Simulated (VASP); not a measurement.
# ScPt3 (Pm-3m) in VASP: notebook

The runs below take ScPt3 through relaxation of cell and atoms, relaxation of the atoms, with r2SCAN.

All numbers are computed with VASP 6.6.1; they aren't measurements. Logs are shortened: lines on timing, memory, paths and dates and some standing lists are left out, and cuts for length are marked.

## (1) The cell of the first run

Symmetry: Pm-3m, No. 221, cubic system. The conventional cell has a = 3.958 Å, b = 3.958 Å, c = 3.958 Å, α = 90.00°, β = 90.00°, γ = 90.00°. Within 3.7 Å of Sc (site symmetry m-3m) lie 12 Pt at 2.80 Å. Within 3.7 Å of Pt (site symmetry 4/mmm) lie 4 Sc at 2.80 Å and 8 Pt at 2.80 Å.

## (2) Relaxation of cell and atoms, r2SCAN

The input, POSCAR:

```
ScPt3
1.0
    3.9580000000      0.0000000000      0.0000000000
    0.0000000000      3.9580000000      0.0000000000
    0.0000000000      0.0000000000      3.9580000000
Sc Pt
1 3
Direct
    0.0000000000      0.0000000000      0.0000000000
    0.0000000000      0.5000000000      0.5000000000
    0.5000000000      0.0000000000      0.5000000000
    0.5000000000      0.5000000000      0.0000000000
```

The input, INCAR.step1:

```
SYSTEM = ScPt3
  PREC = Accurate
  ENCUT = 600
  ISMEAR = -1
  SIGMA = 0.1
  LREAL = .FALSE.
  LASPH = .TRUE.
  NELM = 100
  GGA = PE
  ALGO = Normal
  EDIFF = 1E-4
  LWAVE = .TRUE.
  LCHARG = .FALSE.
```

The input, INCAR.step2:

```
SYSTEM = ScPt3
  PREC = Accurate
  ENCUT = 600
  EDIFF = 1E-6
  ISMEAR = -1
  SIGMA = 0.1
  LREAL = .FALSE.
  LASPH = .TRUE.
  NELM = 100
  ALGO = Normal
  ISIF = 3
  LWAVE = .FALSE.
  LCHARG = .FALSE.
  METAGGA = R2SCAN
  LMIXTAU = .TRUE.
  IBRION = 2
  NSW = 80
  EDIFFG = -0.01
  ISTART = 1
```

The input, KPOINTS:

```
Automatic mesh
0
G
  8 8 8
  0 0 0
```

Potentials or basis: VASP PAW PBE potentials, release 64 (Sc_sv, Pt).

The run is started by

```sh
$ cat potpaw_PBE.64/Sc_sv/POTCAR potpaw_PBE.64/Pt/POTCAR > POTCAR
$ cp INCAR.step1 INCAR
$ mpirun -np 1 vasp_std > vasp.out
$ cp INCAR.step2 INCAR
$ mpirun -np 1 vasp_std > vasp.out
```

OUTCAR:

```text
SYSTEM = ScPt3
   PREC = Accurate
   ENCUT = 600
   EDIFF = 1E-6
   ISMEAR = -1
   LREAL = .FALSE.
   LASPH = .TRUE.
   NELM = 100
   ISIF = 3
   METAGGA = R2SCAN
   IBRION = 2
   NSW = 80
   EDIFFG = -0.01
   ISTART = 1

 ion  position               nearest neighbor table
   1  0.000  0.000  0.000-   2 2.80   3 2.80   4 2.80   2 2.80   3 2.80   2 2.80   4 2.80   2 2.80
                             3 2.80   4 2.80   3 2.80   4 2.80
   2  0.000  0.500  0.500-   1 2.80   3 2.80   4 2.80   1 2.80   4 2.80   1 2.80   3 2.80   1 2.80
                             3 2.80   4 2.80   4 2.80   3 2.80
   3  0.500  0.000  0.500-   1 2.80   2 2.80   4 2.80   1 2.80   4 2.80   2 2.80   4 2.80   4 2.80
                             1 2.80   2 2.80   1 2.80   2 2.80
   4  0.500  0.500  0.000-   1 2.80   2 2.80   3 2.80   2 2.80   3 2.80   1 2.80   3 2.80   3 2.80
                             1 2.80   2 2.80   2 2.80   1 2.80

  LATTYP: Found a simple cubic cell.
 ALAT       =     3.9580000000

  Lattice vectors:

 A1 = (   3.9580000000,   0.0000000000,   0.0000000000)
 A2 = (   0.0000000000,   3.9580000000,   0.0000000000)
 A3 = (   0.0000000000,   0.0000000000,   3.9580000000)

Analysis of symmetry for initial positions (statically):
=====================================================================
 Subroutine PRICEL returns:
 Original cell was already a primitive cell.

 Routine SETGRP: Setting up the symmetry group for a
 simple cubic supercell.

 Subroutine GETGRP returns: Found 48 space group operations
 (whereof 48 operations were pure point group operations)
 out of a pool of 48 trial point group operations.

The static configuration has the point symmetry O_h .

Analysis of symmetry for dynamics (positions and initial velocities):
=====================================================================
 Subroutine PRICEL returns:
 Original cell was already a primitive cell.

 Routine SETGRP: Setting up the symmetry group for a
 simple cubic supercell.

 Subroutine GETGRP returns: Found 48 space group operations
 (whereof 48 operations were pure point group operations)
 out of a pool of 48 trial point group operations.

The dynamic configuration has the point symmetry O_h .

 Subroutine INISYM returns: Found 48 space group operations
 (whereof 48 operations are pure point group operations),
 and found     1 'primitive' translations

----------------------------------------------------------------------------------------

                                     Primitive cell

  volume of cell :      62.0051

  direct lattice vectors                    reciprocal lattice vectors
     3.958000000  0.000000000  0.000000000     0.252652855  0.000000000  0.000000000
     0.000000000  3.958000000  0.000000000     0.000000000  0.252652855  0.000000000
     0.000000000  0.000000000  3.958000000     0.000000000  0.000000000  0.252652855

  length of vectors
     3.958000000  3.958000000  3.958000000     0.252652855  0.252652855  0.252652855

  position of ions in fractional coordinates (direct lattice)
     0.000000000  0.000000000  0.000000000
     0.000000000  0.500000000  0.500000000
     0.500000000  0.000000000  0.500000000
     0.500000000  0.500000000  0.000000000

  ion indices of the primitive-cell ions
   primitive index   ion index
                 1           1
                 2           2
                 3           3
                 4           4

----------------------------------------------------------------------------------------

 KPOINTS: Automatic mesh

Automatic generation of k-mesh.
 Grid dimensions read from file:
 generate k-points for:    8    8    8

 Generating k-lattice:

  Cartesian coordinates                     Fractional coordinates (reciprocal lattice)
     0.031581607  0.000000000  0.000000000     0.125000000  0.000000000  0.000000000
     0.000000000  0.031581607  0.000000000     0.000000000  0.125000000  0.000000000
     0.000000000  0.000000000  0.031581607     0.000000000  0.000000000  0.125000000

  Length of vectors
     0.031581607  0.031581607  0.031581607

  Shift w.r.t. Gamma in fractional coordinates (k-lattice)
     0.000000000  0.000000000  0.000000000

 Subroutine IBZKPT returns following result:
 ===========================================

 Found     35 irreducible k-points:

 Following reciprocal coordinates:
            Coordinates               Weight
  0.000000  0.000000  0.000000      1.000000
  0.125000  0.000000  0.000000      6.000000
  0.250000  0.000000  0.000000      6.000000
  0.375000  0.000000  0.000000      6.000000
  0.500000  0.000000  0.000000      3.000000
  0.125000  0.125000  0.000000     12.000000
[... 16 lines left out ...]
  0.375000  0.375000  0.125000     24.000000
  0.500000  0.375000  0.125000     24.000000
 [... further k-points ...]
   k-points           NKPTS =     35   k-points in BZ     NKDIM =     35   number of bands    NBANDS=     24
   number of dos      NEDOS =    301   number of ions     NIONS =      4
   total plane-waves  NPLWV =  32768
   dimension x,y,z NGX =    32 NGY =   32 NGZ =   32
   dimension x,y,z NGXF=    64 NGYF=   64 NGZF=   64
   ions per type =               1   3
   NGX,Y,Z   is equivalent  to a cutoff of  13.44, 13.44, 13.44 a.u.
   NGXF,Y,Z  is equivalent  to a cutoff of  26.88, 26.88, 26.88 a.u.
 SYSTEM =  ScPt3
   PREC   = accura    normal or accurate (medium, high low for compatibility)
   ISTART =      1    job   : 0-new  1-cont  2-samecut
   ICHARG =      0    charge: 1-file 2-atom 10-const
   ISPIN  =      1    spin polarized calculation?
   LNONCOLLINEAR =      F non collinear calculations
   LSORBIT =      F    spin-orbit coupling
   LASPH  =      T    aspherical Exc in radial PAW
   ENCUT  =  600.0 eV  44.10 Ry    6.64 a.u.   7.91  7.91  7.91*2*pi/ulx,y,z
   NELM   =    100;   NELMIN=  2; NELMDL=  0     # of ELM steps
   EDIFF  = 0.1E-05   stopping-criterion for ELM
   LREAL  =      F    real-space projection
   EDIFFG = -.1E-01   stopping-criterion for IOM
   NSW    =     80    number of steps for IOM
   IBRION =      2    ionic relax: 0-MD 1-quasi-New 2-CG
   NFREE  =      1    steps in history (QN), initial steepest desc. (CG)
   ISIF   =      3    stress and relaxation
   ISYM   =      2    0-nonsym 1-usesym 2-fastsym
   POTIM  = 0.5000    time-step for ionic-motion
   TEBEG  =    0.0;   TEEND  =   0.0 temperature during run
   PSTRESS=    0.0 pullay stress
   NELECT =      41.0000    total number of electrons
   NUPDOWN=      -1.0000    fix difference up-down
   EMIN   =  10.00;   EMAX   =-10.00  energy-range for DOS
   EFERMI =   0.00;   METHOD = LEGACY
   ISMEAR =    -1;   SIGMA  =   0.10  broadening in eV -4-tet -1-fermi 0-gaus
   EFERMI_NEDOS =   21; number of points for ismear=-14 and -15
   IALGO  =     38    algorithm
   IMIX   =      4    mixing-type and parameters
     AMIX     =   0.40;   BMIX     =  1.00
     AMIX_MAG =   1.60;   BMIX_MAG =  1.00
  volume/ion in A,a.u.               =      15.50       104.61
  Fermi-wavevector in a.u.,A,eV,Ry     =   1.426243  2.695209 27.676568  2.034170
  Thomas-Fermi vector in A             =   2.546541
   LORBIT       =      0    0 simple, 1 ext, 2 COOP (PROOUT), +10 PAW based schemes
   METAGGA = R2SCAN    functional components
   LHFCALC =     F    Hartree Fock is set to
   AEXX    =    0.0000 exact exchange contribution
   IVDW    =     0    specifies the selected vdW correction
   LEPSILON=     F    determine dielectric tensor
   LRPA    =     F    only Hartree local field effects (RPA)
 conjugate gradient relaxation of ions
 non-spin polarized calculation
  energy-cutoff  :      600.00
  volume of cell :       62.01
 maximum number of plane-waves:      2103
 NGX is ok and might be reduce to    32
   NGX = 15   NGY = 15   NGZ = 15

--------------------------------------- Ionic step        1  -------------------------------------------

 number of electron      40.9999996 magnetization

 Free energy of the ion-electron system (eV)
  ---------------------------------------------------
  ext. energy  EPLUGINS =         0.00000000
  ---------------------------------------------------
  free energy    TOTEN  =      -170.36534114 eV

  energy without entropy =     -170.27395493  energy(sigma->0) =     -170.31964803

------------------------ aborting loop because EDIFF is reached ----------------------------------------

  FORCE on cell =-STRESS in cart. coord.  units (eV):
  Direction    XX          YY          ZZ          XY          YZ          ZX
  --------------------------------------------------------------------------------------
  -------------------------------------------------------------------------------------
  Total        1.7923279      1.7923279      1.7923279     -0.0000000      0.0000000     -0.0000000
  in kB       46.3127608     46.3127608     46.3127608     -0.0000000      0.0000000     -0.0000000
  external PRESSURE =      46.3127608 kB  Pullay stress =       0.0000000 kB
[... 61 lines left out ...]
  energy  without entropy=     -170.2068884795  energy(sigma->0) =     -170.25535544

--------------------------------------- Ionic step        3  -------------------------------------------

 number of electron      41.0000010 magnetization

 Free energy of the ion-electron system (eV)
  ---------------------------------------------------
  ext. energy  EPLUGINS =         0.00000000
  ---------------------------------------------------
  free energy    TOTEN  =      -170.38319505 eV

  energy without entropy =     -170.28986693  energy(sigma->0) =     -170.33653099

 E-fermi :   9.3095     XC(G=0): -13.9189

 val. band max:        9.3060360892   @ k =   0.2500   0.2500   0.1250
 cond. band min:       9.3340422545   @ k =   0.5000   0.5000   0.5000
 fundamental gap:      0.0280061653
 Fermi energy:         9.3094694832

 k-point     1 :       0.0000    0.0000    0.0000
  band No.  band energies     occupation
      1     -41.9279      2.00000
      2     -19.6075      2.00000
      3     -19.6075      2.00000
      4     -19.6075      2.00000
      5       0.0073      2.00000
      6       2.9044      2.00000
[... 637 lines left out ...]
     23      11.4282      0.00000
     24      11.7949      0.00000

 [... further k-points ...]

------------------------ aborting loop because EDIFF is reached ----------------------------------------

  FORCE on cell =-STRESS in cart. coord.  units (eV):
  Direction    XX          YY          ZZ          XY          YZ          ZX
  --------------------------------------------------------------------------------------
  -------------------------------------------------------------------------------------
  Total       -0.0196601     -0.0196601     -0.0196601      0.0000000     -0.0000000      0.0000000
  in kB       -0.4977080     -0.4977080     -0.4977080      0.0000000     -0.0000000      0.0000000
  external PRESSURE =      -0.4977080 kB  Pullay stress =       0.0000000 kB
[... 19 lines left out ...]
  FREE ENERGIE OF THE ION-ELECTRON SYSTEM (eV)
  ---------------------------------------------------
  free  energy   TOTEN  =      -170.3831950462 eV

  energy  without entropy=     -170.2898669347  energy(sigma->0) =     -170.33653099

 reached required accuracy - stopping structural energy minimisation
```

Wall time 2.7 min (1 thread of Intel Xeon 6975P-C (Granite Rapids), shared host); peak memory 0.24 GiB.

Results:

```
Free energy                           : -170.3832 eV
Relaxed volume                        : 15.82 Å³/atom
Relaxed cell                          : a = 3.985 Å, b = 3.985 Å, c = 3.985 Å, α = 90.00°, β = 90.00°, γ = 90.00°
Space group after relaxing (to 0.1 Å) : Pm-3m (No. 221)
Energy gained by relaxing             : 4.5 meV/atom
Ionic steps                           : 3
Pressure after relaxing               : 0.0 GPa
Band gap on the k mesh                : zero (an odd number of electrons rules out a gap without spin polarisation)
```

The path:
| step | energy change (eV) | largest force (eV/Å) | pressure (GPa) | volume (Å³) |
| --- | --- | --- | --- | --- |
| 1 | 0.0000 | 0.0000 | 4.63 | 62.01 |
| 2 | 0.0615 | 0.0000 | -8.54 | 66.11 |
| 3 | -0.0179 | 0.0000 | -0.05 | 63.29 |

Final structure:
```yaml
crystal:
  lattice:
    - [3.98511, 0.00000, 0.00000]
    - [0.00000, 3.98511, 0.00000]
    - [0.00000, 0.00000, 3.98511]
  atoms:
    - { symbol: Sc, position: [0.00000, 0.00000, 0.00000] }
    - { symbol: Pt, position: [0.00000, 0.50000, 0.50000] }
    - { symbol: Pt, position: [0.50000, 0.00000, 0.50000] }
    - { symbol: Pt, position: [0.50000, 0.50000, 0.00000] }
```

Caveat: the PAW data sets were made with another functional, which shifts forces and pressure a little; spin-orbit coupling is left out, which moves the levels of the heavy elements.

## (3) Relaxation of the atoms, r2SCAN

This run uses another cell than the first one, of 14.81 Å³/atom.

The input, POSCAR:

```
ScPt3
1.0
    3.8986119600      0.0000000000      0.0000000000
    0.0000000000      3.8986119600      0.0000000000
    0.0000000000      0.0000000000      3.8986119600
Sc Pt
1 3
Direct
    0.0000000000      0.0000000000      0.0000000000
    0.0000000000      0.5000000000      0.5000000000
    0.5000000000      0.0000000000      0.5000000000
    0.5000000000      0.5000000000      0.0000000000
```

The input, INCAR.step1:

```
  ALGO = Normal
  EDIFF = 1E-4
  ENCUT = 520
  GGA = PE
  ISMEAR = -1
  LASPH = True
  LCHARG = False
  LREAL = False
  LWAVE = True
  NELM = 80
  PREC = Accurate
  SIGMA = 0.1
```

The input, INCAR.step2:

```
  ALGO = Normal
  EDIFF = 1E-7
  EDIFFG = -0.01
  ENCUT = 520
  IBRION = 2
  ISIF = 2
  ISMEAR = -1
  ISTART = 1
  LASPH = True
  LCHARG = False
  LMIXTAU = True
  LREAL = False
  LWAVE = False
  METAGGA = R2SCAN
  NELM = 80
  NSW = 50
  PREC = Accurate
  SIGMA = 0.1
```

The input, KPOINTS:

```
k-points
0
Gamma
  9 9 9
```

Potentials or basis: VASP PAW PBE potentials, release 64 (Sc_sv, Pt).

The run is started by

```sh
$ cat potpaw_PBE.64/Sc_sv/POTCAR potpaw_PBE.64/Pt/POTCAR > POTCAR
$ cp INCAR.step1 INCAR
$ mpirun -np 1 vasp_std > vasp.out
$ cp INCAR.step2 INCAR
$ mpirun -np 1 vasp_std > vasp.out
```

Wall time 5.8 min (1 thread of Oxide Virtual Turin-like, shared host); peak memory 0.17 GiB.

Results (log left out):

- Free energy: -170.1986 eV
- Pressure after relaxing: 16.8 GPa
- Band gap on the k mesh: zero (an odd number of electrons rules out a gap without spin polarisation)

Final structure:
```
Sc Pt
1.0
     3.89861    0.00000    0.00000
     0.00000    3.89861    0.00000
     0.00000    0.00000    3.89861
Sc Pt
1 3
Cartesian
  0.0000 0.0000 0.0000
  0.0000 1.9493 1.9493
  1.9493 0.0000 1.9493
  1.9493 1.9493 0.0000
```

Levels at points of the mesh, in eV from the Fermi level:
| k point | band 19 | band 20 | band 21 | band 22 | band 23 | band 24 |
| --- | --- | --- | --- | --- | --- | --- |
| (0.00, 0.00, 0.00) | 0.57 | 0.57 | 2.56 | 2.56 | 2.56 | 3.70 |

Caveat: the relaxation stopped at its first step, so nothing moved; the PAW data sets were made with another functional, which shifts forces and pressure a little; spin-orbit coupling is left out, which moves the levels of the heavy elements.

The gap in the log of VASP goes by the Fermi energy; the results here count the filled bands.